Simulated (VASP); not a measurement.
# Ta3Re (Fm-3m) in VASP: relaxation of cell and atoms with r2SCAN

Aim: the relaxation of cell and atoms of Ta3Re with r2SCAN.

Everything below comes from runs of VASP 6.6.1. Logs are shortened: lines on timing, memory, paths and dates and some standing lists are left out, and cuts for length are marked.

## (1) The structure

Symmetry: Fm-3m, No. 225, cubic system. Conventional cell: a = 6.475 Å, b = 6.475 Å, c = 6.475 Å, α = 90.00°, β = 90.00°, γ = 90.00°. Ta (site symmetry -43m) is surrounded by 4 Ta at 2.80 Å and 4 Re at 2.80 Å. Around Ta (site symmetry m-3m) lie 8 Ta at 2.80 Å. Re (site symmetry m-3m) has 8 Ta at 2.80 Å as nearest neighbours.

The cell comes from a database or a generator and needn't be the stable form of this composition.

## (2) Relaxation of cell and atoms, r2SCAN

File POSCAR:

```
Ta3Re
1.0
    0.0000000000      3.2375170000      3.2375170000
    3.2375170000      0.0000000000      3.2375170000
    3.2375170000      3.2375170000      0.0000000000
Ta Re
3 1
Direct
    0.2500000000      0.2500000000      0.2500000000
    0.7500000000      0.7500000000      0.7500000000
    0.5000000000      0.5000000000      0.5000000000
    0.0000000000      0.0000000000      0.0000000000
```

File INCAR.step1:

```
SYSTEM = Ta3Re
ALGO = Normal
EDIFF = 1E-4
ENCUT = 600
GGA = PE
ISMEAR = 0
LASPH = .True.
LCHARG = .False.
LREAL = .False.
LWAVE = .True.
NELM = 100
PREC = Accurate
SIGMA = 0.1
```

File INCAR.step2:

```
SYSTEM = Ta3Re
ALGO = Normal
EDIFF = 1E-6
EDIFFG = -0.02
ENCUT = 600
IBRION = 2
ISIF = 3
ISMEAR = 0
ISTART = 1
LASPH = .True.
LCHARG = .False.
LMIXTAU = .True.
LREAL = .False.
LWAVE = .False.
METAGGA = R2SCAN
NELM = 100
NSW = 70
PREC = Accurate
SIGMA = 0.1
```

File KPOINTS:

```
k-points
0
Gamma
  12 12 12
  0 0 0
```

Potentials or basis: VASP PAW PBE potentials, release 64 (Ta_pv, Re).

The run is started by

```
> cat potpaw_PBE.64/Ta_pv/POTCAR potpaw_PBE.64/Re/POTCAR > POTCAR
> cp INCAR.step1 INCAR
> mpirun -np 1 vasp_std > vasp.out
> cp INCAR.step2 INCAR
> mpirun -np 1 vasp_std > vasp.out
```

OUTCAR:

```text
SYSTEM = Ta3Re
   EDIFF = 1E-6
   EDIFFG = -0.02
   ENCUT = 600
   IBRION = 2
   ISIF = 3
   ISMEAR = 0
   ISTART = 1
   LASPH = .True.
   LREAL = .False.
   METAGGA = R2SCAN
   NELM = 100
   NSW = 70
   PREC = Accurate

 ion  position               nearest neighbor table
   1  0.250  0.250  0.250-   4 2.80   4 2.80   4 2.80   3 2.80   3 2.80   3 2.80   4 2.80   3 2.80
                             2 3.24   2 3.24   2 3.24   2 3.24   2 3.24   2 3.24
   2  0.750  0.750  0.750-   3 2.80   3 2.80   3 2.80   4 2.80   4 2.80   4 2.80   4 2.80   3 2.80
                             1 3.24   1 3.24   1 3.24   1 3.24   1 3.24   1 3.24
   3  0.500  0.500  0.500-   1 2.80   1 2.80   1 2.80   2 2.80   2 2.80   2 2.80   2 2.80   1 2.80
                             4 3.24   4 3.24   4 3.24   4 3.24   4 3.24   4 3.24
   4  0.000  0.000  0.000-   2 2.80   2 2.80   2 2.80   1 2.80   1 2.80   1 2.80   2 2.80   1 2.80
                             3 3.24   3 3.24   3 3.24   3 3.24   3 3.24   3 3.24

  LATTYP: Found a face centered cubic cell.
 ALAT       =     6.4750340000

  Lattice vectors:

 A1 = (   0.0000000000,   3.2375170000,   3.2375170000)
 A2 = (   3.2375170000,   0.0000000000,   3.2375170000)
 A3 = (   3.2375170000,   3.2375170000,   0.0000000000)

Analysis of symmetry for initial positions (statically):
=====================================================================
 Subroutine PRICEL returns:
 Original cell was already a primitive cell.

 Routine SETGRP: Setting up the symmetry group for a
 face centered cubic supercell.

 Subroutine GETGRP returns: Found 48 space group operations
 (whereof 48 operations were pure point group operations)
 out of a pool of 48 trial point group operations.

The static configuration has the point symmetry O_h .

Analysis of symmetry for dynamics (positions and initial velocities):
=====================================================================
 Subroutine PRICEL returns:
 Original cell was already a primitive cell.

 Routine SETGRP: Setting up the symmetry group for a
 face centered cubic supercell.

 Subroutine GETGRP returns: Found 48 space group operations
 (whereof 48 operations were pure point group operations)
 out of a pool of 48 trial point group operations.

The dynamic configuration has the point symmetry O_h .

 Subroutine INISYM returns: Found 48 space group operations
 (whereof 48 operations are pure point group operations),
 and found     1 'primitive' translations

----------------------------------------------------------------------------------------

                                     Primitive cell

  volume of cell :      67.8682

  direct lattice vectors                    reciprocal lattice vectors
     0.000000000  3.237517000  3.237517000    -0.154439343  0.154439343  0.154439343
     3.237517000  0.000000000  3.237517000     0.154439343 -0.154439343  0.154439343
     3.237517000  3.237517000  0.000000000     0.154439343  0.154439343 -0.154439343

  length of vectors
     4.578540450  4.578540450  4.578540450     0.267496790  0.267496790  0.267496790

  position of ions in fractional coordinates (direct lattice)
     0.250000000  0.250000000  0.250000000
     0.750000000  0.750000000  0.750000000
     0.500000000  0.500000000  0.500000000
     0.000000000  0.000000000  0.000000000

  ion indices of the primitive-cell ions
   primitive index   ion index
                 1           1
                 2           2
                 3           3
                 4           4

----------------------------------------------------------------------------------------

 KPOINTS: k-points

Automatic generation of k-mesh.
 Grid dimensions read from file:
 generate k-points for:   12   12   12

 Generating k-lattice:

  Cartesian coordinates                     Fractional coordinates (reciprocal lattice)
    -0.012869945  0.012869945  0.012869945     0.083333333  0.000000000  0.000000000
     0.012869945 -0.012869945  0.012869945     0.000000000  0.083333333  0.000000000
     0.012869945  0.012869945 -0.012869945     0.000000000  0.000000000  0.083333333

  Length of vectors
     0.022291399  0.022291399  0.022291399

  Shift w.r.t. Gamma in fractional coordinates (k-lattice)
     0.000000000  0.000000000  0.000000000

 Subroutine IBZKPT returns following result:
 ===========================================

 Found     72 irreducible k-points:

 Following reciprocal coordinates:
            Coordinates               Weight
  0.000000  0.000000  0.000000      1.000000
  0.083333  0.000000  0.000000      8.000000
  0.166667  0.000000  0.000000      8.000000
  0.250000  0.000000  0.000000      8.000000
  0.333333  0.000000  0.000000      8.000000
  0.416667  0.000000  0.000000      8.000000
[... 16 lines left out ...]
  0.500000  0.166667  0.000000     24.000000
 -0.416667  0.166667  0.000000     24.000000
 [... further k-points ...]
   k-points           NKPTS =     72   k-points in BZ     NKDIM =     72   number of bands    NBANDS=     24
   number of dos      NEDOS =    301   number of ions     NIONS =      4
   total plane-waves  NPLWV =  64000
   dimension x,y,z NGX =    40 NGY =   40 NGZ =   40
   dimension x,y,z NGXF=    80 NGYF=   80 NGZF=   80
   ions per type =               3   1
   NGX,Y,Z   is equivalent  to a cutoff of  14.52, 14.52, 14.52 a.u.
   NGXF,Y,Z  is equivalent  to a cutoff of  29.05, 29.05, 29.05 a.u.
 SYSTEM =  Ta3Re
   PREC   = accura    normal or accurate (medium, high low for compatibility)
   ISTART =      1    job   : 0-new  1-cont  2-samecut
   ICHARG =      0    charge: 1-file 2-atom 10-const
   ISPIN  =      1    spin polarized calculation?
   LNONCOLLINEAR =      F non collinear calculations
   LSORBIT =      F    spin-orbit coupling
   LASPH  =      T    aspherical Exc in radial PAW
   ENCUT  =  600.0 eV  44.10 Ry    6.64 a.u.   9.14  9.14  9.14*2*pi/ulx,y,z
   NELM   =    100;   NELMIN=  2; NELMDL=  0     # of ELM steps
   EDIFF  = 0.1E-05   stopping-criterion for ELM
   LREAL  =      F    real-space projection
   EDIFFG = -.2E-01   stopping-criterion for IOM
   NSW    =     70    number of steps for IOM
   IBRION =      2    ionic relax: 0-MD 1-quasi-New 2-CG
   NFREE  =      1    steps in history (QN), initial steepest desc. (CG)
   ISIF   =      3    stress and relaxation
   ISYM   =      2    0-nonsym 1-usesym 2-fastsym
   POTIM  = 0.5000    time-step for ionic-motion
   TEBEG  =    0.0;   TEEND  =   0.0 temperature during run
   PSTRESS=    0.0 pullay stress
   NELECT =      40.0000    total number of electrons
   NUPDOWN=      -1.0000    fix difference up-down
   EMIN   =  10.00;   EMAX   =-10.00  energy-range for DOS
   EFERMI =   0.00;   METHOD = LEGACY
   ISMEAR =     0;   SIGMA  =   0.10  broadening in eV -4-tet -1-fermi 0-gaus
   EFERMI_NEDOS =   21; number of points for ismear=-14 and -15
   IALGO  =     38    algorithm
   IMIX   =      4    mixing-type and parameters
     AMIX     =   0.40;   BMIX     =  1.00
     AMIX_MAG =   1.60;   BMIX_MAG =  1.00
  volume/ion in A,a.u.               =      16.97       114.50
  Fermi-wavevector in a.u.,A,eV,Ry     =   1.372586  2.593811 25.633257  1.883991
  Thomas-Fermi vector in A             =   2.498179
   LORBIT       =      0    0 simple, 1 ext, 2 COOP (PROOUT), +10 PAW based schemes
   METAGGA = R2SCAN    functional components
   LHFCALC =     F    Hartree Fock is set to
   AEXX    =    0.0000 exact exchange contribution
   IVDW    =     0    specifies the selected vdW correction
   LEPSILON=     F    determine dielectric tensor
   LRPA    =     F    only Hartree local field effects (RPA)
 conjugate gradient relaxation of ions
 non-spin polarized calculation
 Gauss-broadening in eV      SIGMA  =   0.10
  energy-cutoff  :      600.00
  volume of cell :       67.87
 maximum number of plane-waves:      2285
 NGX is ok and might be reduce to    40
   NGX = 19   NGY = 19   NGZ = 19

--------------------------------------- Ionic step        1  -------------------------------------------

 number of electron      40.0000005 magnetization

 Free energy of the ion-electron system (eV)
  ---------------------------------------------------
  ext. energy  EPLUGINS =         0.00000000
  ---------------------------------------------------
  free energy    TOTEN  =      -199.19893192 eV

  energy without entropy =     -199.18411830  energy(sigma->0) =     -199.19152511

------------------------ aborting loop because EDIFF is reached ----------------------------------------

  FORCE on cell =-STRESS in cart. coord.  units (eV):
  Direction    XX          YY          ZZ          XY          YZ          ZX
  --------------------------------------------------------------------------------------
  -------------------------------------------------------------------------------------
  Total       -0.1682756     -0.1682756     -0.1682756      0.0000000      0.0000000      0.0000000
  in kB       -3.9725155     -3.9725155     -3.9725155      0.0000000      0.0000000      0.0000000
  external PRESSURE =      -3.9725155 kB  Pullay stress =       0.0000000 kB
[... 61 lines left out ...]
  energy  without entropy=     -199.1834090402  energy(sigma->0) =     -199.19071490

--------------------------------------- Ionic step        3  -------------------------------------------

 number of electron      40.0000005 magnetization

 Free energy of the ion-electron system (eV)
  ---------------------------------------------------
  ext. energy  EPLUGINS =         0.00000000
  ---------------------------------------------------
  free energy    TOTEN  =      -199.19907498 eV

  energy without entropy =     -199.18431794  energy(sigma->0) =     -199.19169646

 E-fermi :   5.9648     XC(G=0): -14.1278

 val. band max:        5.9588112682   @ k =  -0.1667   0.0833   0.0000
 cond. band min:       5.9832972803   @ k =   0.4167   0.2500   0.0000
 fundamental gap:      0.0244860122
 Fermi energy:         5.9648280194

 k-point     1 :       0.0000    0.0000    0.0000
  band No.  band energies     occupation
      1     -29.1324      2.00000
      2     -29.1324      2.00000
      3     -29.1324      2.00000
      4     -29.0616      2.00000
      5     -29.0616      2.00000
      6     -29.0616      2.00000
[... 637 lines left out ...]
     23       8.6885      0.00000
     24       8.9293      0.00000

 [... further k-points ...]
[... 5 lines left out ...]
  --------------------------------------------------------------------------------------
  -------------------------------------------------------------------------------------
  Total        0.0039970      0.0039970      0.0039970      0.0000000      0.0000000      0.0000000
  in kB        0.0945129      0.0945129      0.0945129      0.0000000      0.0000000      0.0000000
  external PRESSURE =       0.0945129 kB  Pullay stress =       0.0000000 kB
[... 19 lines left out ...]
  FREE ENERGIE OF THE ION-ELECTRON SYSTEM (eV)
  ---------------------------------------------------
  free  energy   TOTEN  =      -199.1990749829 eV

  energy  without entropy=     -199.1843179416  energy(sigma->0) =     -199.19169646

 reached required accuracy - stopping structural energy minimisation
```

Run time: 17 min. Hardware: 1 thread of AMD EPYC 9R45 (Zen 5), shared host; peak memory 0.32 GiB.

Results:

| Property | Result |
| --- | --- |
| Free energy | -199.1991 eV |
| Relaxed volume | 16.94 Å³/atom |
| Relaxed cell | a = 4.576 Å, b = 4.576 Å, c = 4.576 Å, α = 60.00°, β = 60.00°, γ = 60.00° |
| Space group after relaxing (to 0.05 Å) | Fm-3m (No. 225) |
| Energy gained by relaxing | 0.0 meV/atom |
| Ionic steps | 3 |
| Pressure after relaxing | 0.0 GPa |
| Band gap on the k mesh | none (metal or under the smearing width) |

Step by step:
```csv
step,energy change (eV),largest force (eV/Å),pressure (GPa),volume (Å³)
1,0.0000,0.0000,-0.40,67.87
2,0.0009,0.0000,1.14,67.46
3,-0.0001,0.0000,0.01,67.76
```

Final structure:
```yaml
crystal:
  lattice:
    - [0.00000, 3.23574, 3.23574]
    - [3.23574, 0.00000, 3.23574]
    - [3.23574, 3.23574, 0.00000]
  atoms:
    - { symbol: Ta, position: [0.25000, 0.25000, 0.25000] }
    - { symbol: Ta, position: [0.75000, 0.75000, 0.75000] }
    - { symbol: Ta, position: [0.50000, 0.50000, 0.50000] }
    - { symbol: Re, position: [0.00000, 0.00000, 0.00000] }
```

Caveat: the PAW data sets were made with another functional, which shifts forces and pressure a little.
